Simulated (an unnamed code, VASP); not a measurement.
# LaBi in two plane-wave programs

Aim: how closely do two programs agree when they are given the same cell, functional and k mesh? The cell comes out of the VASP series on this material, whose earlier steps may have relaxed, scaled or displaced it; both programs get it as it stands.

Method: plane waves, with VASP 6.6.1 beside it; relaxation of cell and atoms at PBEsol, in the unnamed code.

## 1. Set-up

The structure is cubic, space group Fm-3m (No. 225). Conventional cell: a = 6.554 Å, b = 6.554 Å, c = 6.554 Å, α = 90.00°, β = 90.00°, γ = 90.00°. Bi has 6 La at 3.28 Å nearest. Nearest to La lie 6 Bi at 3.28 Å. Farther neighbours are not listed.

Structure file:

```xyz
2
Lattice="0.0000 3.2770 3.2770 3.2770 0.0000 3.2770 3.2770 3.2770 0.0000" Properties=species:S:1:pos:R:3 pbc="T T T"
Bi    0.0000    0.0000    0.0000
La    3.2770    3.2770    3.2770
```

## 2. VASP: relaxation of cell and atoms, PBEsol

The relaxed volume is the usual yardstick between codes: its relative difference is about their pressure difference at one cell divided by the bulk modulus.

Lines of VASP's logs that name or quote its potential files are left out.

Input file INCAR:

```
SYSTEM = LaBi
PREC = Accurate
ENCUT = 450
EDIFF = 1E-06
NELM = 100
ISMEAR = 1
SIGMA = 0.15
LREAL = .FALSE.
ALGO = Normal
GGA = PS
NBANDS = 19
LASPH = .TRUE.
LORBIT = 11
LWAVE = .FALSE.
LCHARG = .FALSE.
KPAR = 4
IBRION = 2
NSW = 50
ISIF = 3
EDIFFG = -0.006
```

Input file POSCAR:

```
LaBi
1.0
    0.0000000000      3.2770292641      3.2770292641
    3.2770292641      0.0000000000      3.2770292641
    3.2770292641      3.2770292641      0.0000000000
Bi La
1 1
Direct
    0.0000000000      0.0000000000      0.0000000000
    0.5000000000      0.5000000000      0.5000000000
```

Input file KPOINTS:

```
Automatic mesh
0
Gamma
10 10 10
0 0 0
```

PAW data sets: Bi_d and La (PBE family, release 64).

Command:

```sh
mpirun -np 4 vasp_std
```

Numbers of over 12 decimals in the logs are rounded to 6 here.

What it wrote:

```text
[banner, memory and clock lines left out]
running    4 mpi-ranks, on    1 nodes
 distrk:  each k-point on    1 cores,    4 groups
 distr:  one band on    1 cores,    1 groups

 POSCAR found type information on POSCAR BiLa
 POSCAR found :  2 types and       2 ions
|                                                                             |
|               ----> ADVICE to this user running VASP <----                  |
|                                                                             |
|     You enforced a specific xc type in the INCAR file but a different       |
|     [... a line on the potential file left out ...]
|     I HOPE YOU KNOW WHAT YOU ARE DOING!                                     |
|                                                                             |

 LDA part: xc-table for (Slater+PW92), standard interpolation
 POSCAR, INCAR and KPOINTS ok, starting setup
 FFT: planning ... GRIDC
 FFT: planning ... GRID_SOFT
 FFT: planning ... GRID
 WAVECAR not read
 entering main loop
       N       E                     dE             d eps       ncg     rms          rms(c)
DAV:   1     0.268737595729E+03    0.26874E+03   -0.10709E+04  1802   0.171E+03
DAV:   2     0.180905380103E+02   -0.25065E+03   -0.24331E+03  2258   0.359E+02
DAV:   3    -0.977179677094E+01   -0.27862E+02   -0.27539E+02  2353   0.162E+02
DAV:   4    -0.117253043314E+02   -0.19535E+01   -0.19500E+01  3374   0.340E+01
DAV:   5    -0.118401007345E+02   -0.11480E+00   -0.11477E+00  2716   0.560E+00    0.285E+00
DAV:   6    -0.118005294653E+02    0.39571E-01   -0.27094E-01  3502   0.323E+00    0.155E+00
DAV:   7    -0.117766374427E+02    0.23892E-01   -0.62845E-02  2932   0.265E+00    0.410E-01
DAV:   8    -0.117776630442E+02   -0.10256E-02   -0.53115E-03  3134   0.532E-01    0.223E-01
DAV:   9    -0.117786115778E+02   -0.94853E-03   -0.31866E-03  2852   0.356E-01    0.573E-02
DAV:  10    -0.117787939578E+02   -0.18238E-03   -0.57783E-04  3270   0.123E-01    0.419E-02
DAV:  11    -0.117788798817E+02   -0.85924E-04   -0.27161E-04  2756   0.739E-02    0.196E-02
DAV:  12    -0.117789047841E+02   -0.24902E-04   -0.18397E-04  3192   0.594E-02    0.528E-03
DAV:  13    -0.117789050863E+02   -0.30219E-06   -0.85584E-06  2900   0.152E-02
   1 F= -.11778905E+02 E0= -.11779018E+02  d E =-.117789E+02
 curvature:   0.00 expect dE= 0.000E+00 dE for cont linesearch  0.000E+00
 trial: gam= 0.00000 g(F)=  0.147E-64 g(S)=  0.169E-05 ort = 0.000E+00 (trialstep = 0.100E+01)
 search vector abs. value=  0.169E-05
 reached required accuracy - stopping structural energy minimisation
```

OUTCAR, selected parts (step 2):

```text
ion  position               nearest neighbor table
   1  0.000  0.000  0.000-   2 3.28   2 3.28   2 3.28   2 3.28   2 3.28   2 3.28
   2  0.500  0.500  0.500-   1 3.28   1 3.28   1 3.28   1 3.28   1 3.28   1 3.28

  LATTYP: Found a face centered cubic cell.
 ALAT       =     6.5540585282

 Subroutine GETGRP returns: Found 48 space group operations
 (whereof 48 operations were pure point group operations)

The static configuration has the point symmetry O_h .

 Found     47 irreducible k-points:

   k-points           NKPTS =     47   k-points in BZ     NKDIM =     47   number of bands    NBANDS=     19

   dimension x,y,z NGX =    32 NGY =   32 NGZ =   32
   dimension x,y,z NGXF=    64 NGYF=   64 NGZF=   64

   ENCUT  =  450.0 eV  33.07 Ry    5.75 a.u.   8.02  8.02  8.02*2*pi/ulx,y,z

   NELECT =      26.0000    total number of electrons

 k-points in reciprocal lattice and weights: Automatic mesh
   0.00000000  0.00000000  0.00000000       0.001
   0.10000000  0.00000000  0.00000000       0.008
   0.20000000  0.00000000  0.00000000       0.008
   0.30000000  0.00000000  0.00000000       0.008
   0.40000000  0.00000000  0.00000000       0.008
   0.50000000  0.00000000  0.00000000       0.004
   0.10000000  0.10000000  0.00000000       0.006
   0.20000000  0.10000000  0.00000000       0.024
   0.30000000  0.10000000  0.00000000       0.024
[...]
-0.30000000  0.40000000  0.20000000       0.024
  -0.30000000  0.50000000  0.20000000       0.012

 average (electrostatic) potential at core
       1-102.6198       2 -97.2119

 E-fermi :   6.8791

 k-point     1 :       0.0000    0.0000    0.0000
  band No.  band energies     occupation
    ...
      6     -14.7209      2.00000
      7      -9.4478      2.00000
      8      -9.4478      2.00000
      9      -9.4478      2.00000
     10      -3.6579      2.00000
     11       7.1307     -0.03913
     12       7.1307     -0.03913
     13       7.1307     -0.03913
     14       8.0591     -0.00000
     15       8.0591     -0.00000
    ...

 k-point     2 :       0.1000    0.0000    0.0000
  band No.  band energies     occupation
    ...
      9      -9.4441      2.00000
     10      -3.5626      2.00000
     11       6.4545      2.00047
     12       6.7727      1.92621
     13       6.7727      1.92621
     14       8.0963     -0.00000
     15       8.1781     -0.00000
     16       8.1781     -0.00000
     17       8.8173     -0.00000
     18       8.9529     -0.00000
    ...

 k-point     3 :       0.2000    0.0000    0.0000
  band No.  band energies     occupation
    ...
      9      -9.4345      2.00000
     10      -3.3082      2.00000
     11       5.3641      2.00000
     12       6.1600      2.00000
     13       6.1600      2.00000
     14       8.1180     -0.00000
     15       8.4255     -0.00000
     16       8.4255     -0.00000
     17       8.9593     -0.00000
     18       9.0001     -0.00000
    ...

  Total        0.0048367      0.0048367      0.0048367     -0.0000000     -0.0000000      0.0000000
  in kB        0.1101006      0.1101006      0.1101006     -0.0000000     -0.0000000      0.0000000
  external PRESSURE =       0.1101006 kB  Pullay stress =       0.0000000 kB

  energy-cutoff  :      450.00
  volume of cell :       70.38
      direct lattice vectors                 reciprocal lattice vectors
     0.000000000  3.277029264  3.277029264    -0.152577215  0.152577215  0.152577215
     3.277029264  0.000000000  3.277029264     0.152577215 -0.152577215  0.152577215
     3.277029264  3.277029264  0.000000000     0.152577215  0.152577215 -0.152577215

 POSITION                                       TOTAL-FORCE (eV/Angst)
 -----------------------------------------------------------------------------------
      0.00000      0.00000      0.00000         0.000000      0.000000      0.000000
      3.27703      3.27703      3.27703         0.000000      0.000000     -0.000000
 -----------------------------------------------------------------------------------
    total drift:                                0.000000     -0.000000     -0.000000

  FREE ENERGIE OF THE ION-ELECTRON SYSTEM (eV)
  ---------------------------------------------------
  free  energy   TOTEN  =       -11.7789050863 eV

  energy  without entropy=      -11.7792424148  energy(sigma->0) =      -11.77901753

 reached required accuracy - stopping structural energy minimisation

 total charge
# of ion       s       p       d       f       tot
--------------------------------------------------
    1        1.433   1.728   9.880   0.000  13.041
    2        2.029   5.629   0.703   0.121   8.482
--------------------------------------------------
tot          3.462   7.357  10.584   0.121  21.523

[... 3 further parts left out ...]
```

CONTCAR:

```
LaBi
   1.00000000000000
     0.0000000000000000    3.2770292640999998    3.2770292640999998
     3.2770292640999998    0.0000000000000000    3.2770292640999998
     3.2770292640999998    3.2770292640999998    0.0000000000000000
  Bi              La
     1     1
Direct
     0.0000000000000000    0.0000000000000000    0.0000000000000000
     0.5000000000000000    0.5000000000000000    0.5000000000000000
```

## 3. The unnamed code: relaxation of cell and atoms, PBEsol

The unnamed code runs on its default PAW (the set named soft_2) files.

The same cell, functional, mesh and smearing now go to the unnamed code, which takes its cutoff from its data sets.

Input file input.yaml:

```yaml
crystal:
  lattice:
    - [0.0, 3.2770292641, 3.2770292641]
    - [3.2770292641, 0.0, 3.2770292641]
    - [3.2770292641, 3.2770292641, 0.0]
  atoms:
    - { symbol: Bi, position: [0.0, 0.0, 0.0] }
    - { symbol: La, position: [0.5, 0.5, 0.5] }
hamiltonian:
  xc: pbesol
  pseudopotentials: { kind: paw }
kpoints:
  mp_grid: { grid: [10, 10, 10] }
scf:
  occupations: { method: methfessel_paxton, width: 0.15 }
relax:
  f_tol: 0.01
  max_steps: 60
  cell: { stress_tol: 0.05 }
output:
  forces: true
  stress: true
```

Command:

```sh
dft run input.yaml --threads 4 --pin off --max-ram 9216MiB --backend cpu --events-out ev --progress --plain --runs-dir out
```

What it wrote:

```text
Engine: dft, aarch64-unknown-linux-gnu
Pseudopotentials: kind: paw
Pseudopotential: Bi, paw, valence charge 15, recommended cutoff 420 eV (normal), Bi.paw
Pseudopotential: La, paw, valence charge 11, recommended cutoff 420 eV (normal), La.paw
Functional definition: PBEsol
  exchange = pbesol_x
  correlation = pbesol_c
Crystal: 2 atoms, lattice volume = 70.384 Å³
Basis set: ecut = 420 eV, 1363 PW (Γ), exchange–correlation on 64×64×64 points (8 copies of the dense FFT grid, shifted against one another)
Bands: 17, of which v1, the nominal top of the filled ones, is band 13 counted from 1 (12 counted from 0)
Symmetry: 48 space group operations
Space group: Fm-3m (ITA 225), of the structure as read, at distance tolerance 4.1e-5 Å
k-points: 47 of 1000
Non-local potential: Bi, projectors of the file, l = 0: 2, l = 1: 2, l = 2: 2, l = 3: 2
Non-local potential: La, projectors of the file, l = 0: 3, l = 1: 2, l = 2: 2, l = 3: 3
PAW form: soft (Blöchl's): semilocal exchange-correlation on the pseudo side does not see the compensation charge
PAW frozen core: Bi, regenerated for the run's functional, and the local potential with it (the file was generated under x = pbe(κ = 0.804, μ = 0.219515), c = pbe(β = 0.066725))
PAW frozen core: La, regenerated for the run's functional, and the local potential with it (the file was generated under x = pbe(κ = 0.804, μ = 0.219515), c = pbe(β = 0.066725))
PAW one-centre angular grid: Bi, 590 points (default); XC on 64 Gauss nodes
PAW one-centre angular grid: La, 590 points (default); XC on 64 Gauss nodes
Initial density: superposition of atomic densities (neutral atoms: chi_scale 0, normalization atom), corrected by the library's trained network
Initial wavefunctions: pseudopotential atomic-orbital guess
Functional: x = pbesol(κ = 0.804, μ = 0.123457), c = pbesol(β = 0.046)
SCF iter   1: F=—  HF=-18405.402949 eV  |F-HF|=—  |Δ(HF+E_count)|=         —  Δρ=1.81e-3  dr2=3.89e-3  ethr=1.77e-3  ⟨swp⟩=3.9  Hψ=3317  notcnv=0
preconditioner: auto → Kerker (q_TF=auto, 2.311 Å⁻¹)  [metal: Δε(μ)=0.111 eV  Ē_g=16.051 eV  σ=0.150 eV  W_gap=0.49  n_scr=14 (ndim 8)  ℏωp=21.7 eV  f_vac=0.000  D(μ)=0.22/eV (n_scr^D=0)]
SCF iter   2: F=—  HF=-18405.402639 eV  |F-HF|=—  |Δ(HF+E_count)|=   3.10e-4  S|Δr|=    0.00e0  Δρ=1.09e-3  dr2=1.38e-3  ethr=1.49e-5  ⟨swp⟩=2.1  Hψ=1770  notcnv=0
SCF iter   3: F=—  HF=-18405.402382 eV  |F-HF|=—  |Δ(HF+E_count)|=   2.57e-4  S|Δr|=    0.00e0  Δρ=3.24e-4  dr2=1.30e-4  ethr=5.29e-6  ⟨swp⟩=3.0  Hψ=1422  notcnv=0
SCF iter   4: F=—  HF=-18405.402356 eV  |F-HF|=—  |Δ(HF+E_count)|=   2.55e-5  S|Δr|=    0.00e0  Δρ=1.12e-4  dr2=1.51e-5  ethr=4.99e-7  ⟨swp⟩=2.9  Hψ=1415  notcnv=0
SCF iter   5: F=—  HF=-18405.402332 eV  |F-HF|=—  |Δ(HF+E_count)|=   2.47e-5  S|Δr|=    0.00e0  Δρ=3.62e-5  dr2=1.08e-6  ethr=5.80e-8  ⟨swp⟩=2.6  Hψ=1247  notcnv=0
SCF iter   6: F=-18405.402332 eV  HF=-18405.402332 eV  |F-HF|=2.33e-8  |Δ(HF+E_count)|=   4.98e-7  S|Δr|=    0.00e0  Δρ=8.44e-6  dr2=5.39e-8  ethr=3.85e-10  ⟨swp⟩=3.7  Hψ=3807  notcnv=0
SCF 1 converged in 6 iterations: F = -18405.402332 eV  dr2 = 5.39e-8
  greatest PAW one-centre occupation: 0.986 electrons in one spin orbital (limit 2), on the Bi atom at site 0 (counted from 0), in its partial waves of l = 2
relax step   1: F+E_penalty+E_count = -18405.40233220 eV  Δ(F+E_penalty+E_count) = +0.000e0 eV  max|allowed force component| = 4.470e-30 eV/Å  Δτ_max = 0.0000 Å  P = +0.076 GPa  Ω = 70.384 Å³  (6 SCF iters, dr2 threshold 1.00e-7 eV, accepted)
[...]
relax step   2: F+E_penalty+E_count = -18405.40233495 eV  Δ(F+E_penalty+E_count) = -2.751e-6 eV  max|allowed force component| = 5.627e-29 eV/Å  Δτ_max = 0.0000 Å  P = -0.045 GPa  Ω = 70.545 Å³  energy of the carried Pulay correction = -1.249e-5 eV  (5 SCF iters, dr2 threshold 1.44e-8 eV, accepted)
[...]
relax step   3: F+E_penalty+E_count = -18405.40235210 eV  Δ(F+E_penalty+E_count) = -1.715e-5 eV  max|allowed force component| = 5.575e-29 eV/Å  Δτ_max = 0.0000 Å  P = -0.046 GPa  Ω = 70.545 Å³  stress off target by 4.56e-2 GPa  SCF on the basis re-selected at this cell (its energy is not comparable with the rows above)  (5 SCF iters)
basis re-selected at this cell: Δ(F+E_penalty+E_count) = -1.715e-5 eV, ΔP = -0.000 GPa vs the last step (what re-selecting the basis moved, of the pressure what is left beyond the Pulay correction that the steps carried, after the strain that the cell walked since its last selection, with what the two solves' SCF thresholds leave and, on support functions, any second-order correction that the steps lacked; it is no m [...]
SCF converged after 5 iterations
Stability not checked: this state was not tested for a lower state beside it, because cold or Methfessel-Paxton smearing, or corrected tetrahedra, fill the levels in a way that the test cannot read (fill_not_monotonic; see scf.lower_state_search)
Free energy (F): -18405.402352 eV
Harris-Foulkes:  -18405.402352 eV  (|F-HF|=1.09e-11)
Internal energy: -18405.402773 eV  (E = F + TS)
E sigma→0 (E₀):  -18405.402457 eV
Entropy (-TS):   0.000421 eV (0.211 meV/atom)
Fermi energy:    10.188134 eV
Step filling:    the computed levels leave a gap of 0.0000 eV = 0.0 smearing widths at the electron count; against every level under it full and every level over it empty, smearing changes F+E_penalty+E_count by -0.177 meV and its σ→0 estimate by -0.282 meV
--- Per-component energies (eV) ---
  E_band       = -144.177661
  E_kinetic    = 496.288631
  E_local      = -1937.509015  (includes V_loc(G=0)·N_el)
  E_nonlocal   = 656.786644
  E_hartree    = 642.179703
  E_xc         = -288.004149
  E_vxc        = -290.843428  (∫ρ·V_xc dr)
  E_paw        = -15839.331254  (= ΣΔE_a)
  E_vpaw       = -353.259478  (= ΣTr[D̂ρ^β])
  E_aug_tail   = -0.000475  (compensation charges beyond the density's cutoff)
  E_ewald      = -2136.072120
  E_core_change = 0.259262  (= ΣΔE_core)
  E_smearing   = 0.000421  (= −TS)
  E_closure    = 0.000000  (closes the sum)
  Σ components = -18405.402352   (vs F -18405.402352, Δ=0.00e0)
--- Forces (eV/Å), atoms counted from 1 ---
  atom   1  Bi    -0.00000000    -0.00000000     0.00000000
  atom   2  La     0.00000000    -0.00000000    -0.00000000
  max |Σ_I F_I| component: 9.05e-29 eV/Å
--- Stress (GPa, compression-positive) ---
       -0.045568      -0.000000      -0.000000
       -0.000000      -0.045568      -0.000000
       -0.000000      -0.000000      -0.045568
  P = ⅓ Tr σ = -0.0456 GPa (-0.456 kbar)
--- Relaxed structure (2 steps of the walk, 2 accepted, 1 SCFs on fresh bases) ---
  F+E_penalty+E_count = -18405.40235210 eV   max|allowed force component| = 5.575e-29 eV/Å   (the final SCF, on the basis selected at the relaxed cell)
  cell:  # Å, volume = 70.5454 Å³
    - [0, 3.279540, 3.279540]
    - [3.279540, 0, 3.279540]
    - [3.279540, 3.279540, 0]
  atoms:
    - { symbol: Bi, position: [0, 0, 0] }
    - { symbol: La, position: [0.500000, 0.500000, 0.500000] }
```

The job ended after 2.5 s (4 threads of Arm Neoverse V2, shared host; peak memory 0.4 GiB).

## 4. Comparison

Known differences besides the PAW data sets themselves: both relaxations stop at a tolerance, which leaves soft axes loose, and VASP keeps its plane-wave basis; the cutoff is 420 eV in the unnamed code and 450 eV in VASP; the unnamed code makes its cores anew for this functional, VASP keeps those of its PBE data sets; the unnamed code adds a Pulay correction to the stress that steers its cell, VASP none. Total energies have different zeros and are not compared.

Both answers:

```
                                         quantity  unnamed  VASP  difference
                                      volume (Å³)   70.55  70.38     +0.23 %
edge a after relaxation, in the typed setting (Å)   4.638  4.634     +0.08 %
```

The walks stopped with -0.05 GPa left in the unnamed code and 0.01 GPa in VASP; each walk ends within a tolerance, so the volume difference is uncertain by about these residues over the bulk modulus, most in soft cells.

## 5. Summary of results

```yaml
difference_in_volume_relaxation_of_cell_and_atoms_pbesol: 0.23 %
```

**Reading.** The difference in volume is 0.23 % (relaxation of cell and atoms, PBEsol), within the 1.2 % picked in this series as the mark of a large difference, as far as the stopping tolerances let one tell. 1 further run on this material is not shown. How closely two codes agree says nothing of how well the functional describes the real material.

[Lines on the potential files, build, host, timing and source positions are cut from VASP's logs without a mark.]

[Logs are printed without paths, hosts, clocks, repeated set-up lines and the standing remarks that a program may print on its own settings, such as how far it seeks lower states.]

[Hosts, paths, dates, database ids (printed as entryN), source tags and the programs' standing remarks are cut or masked in the printed files.]
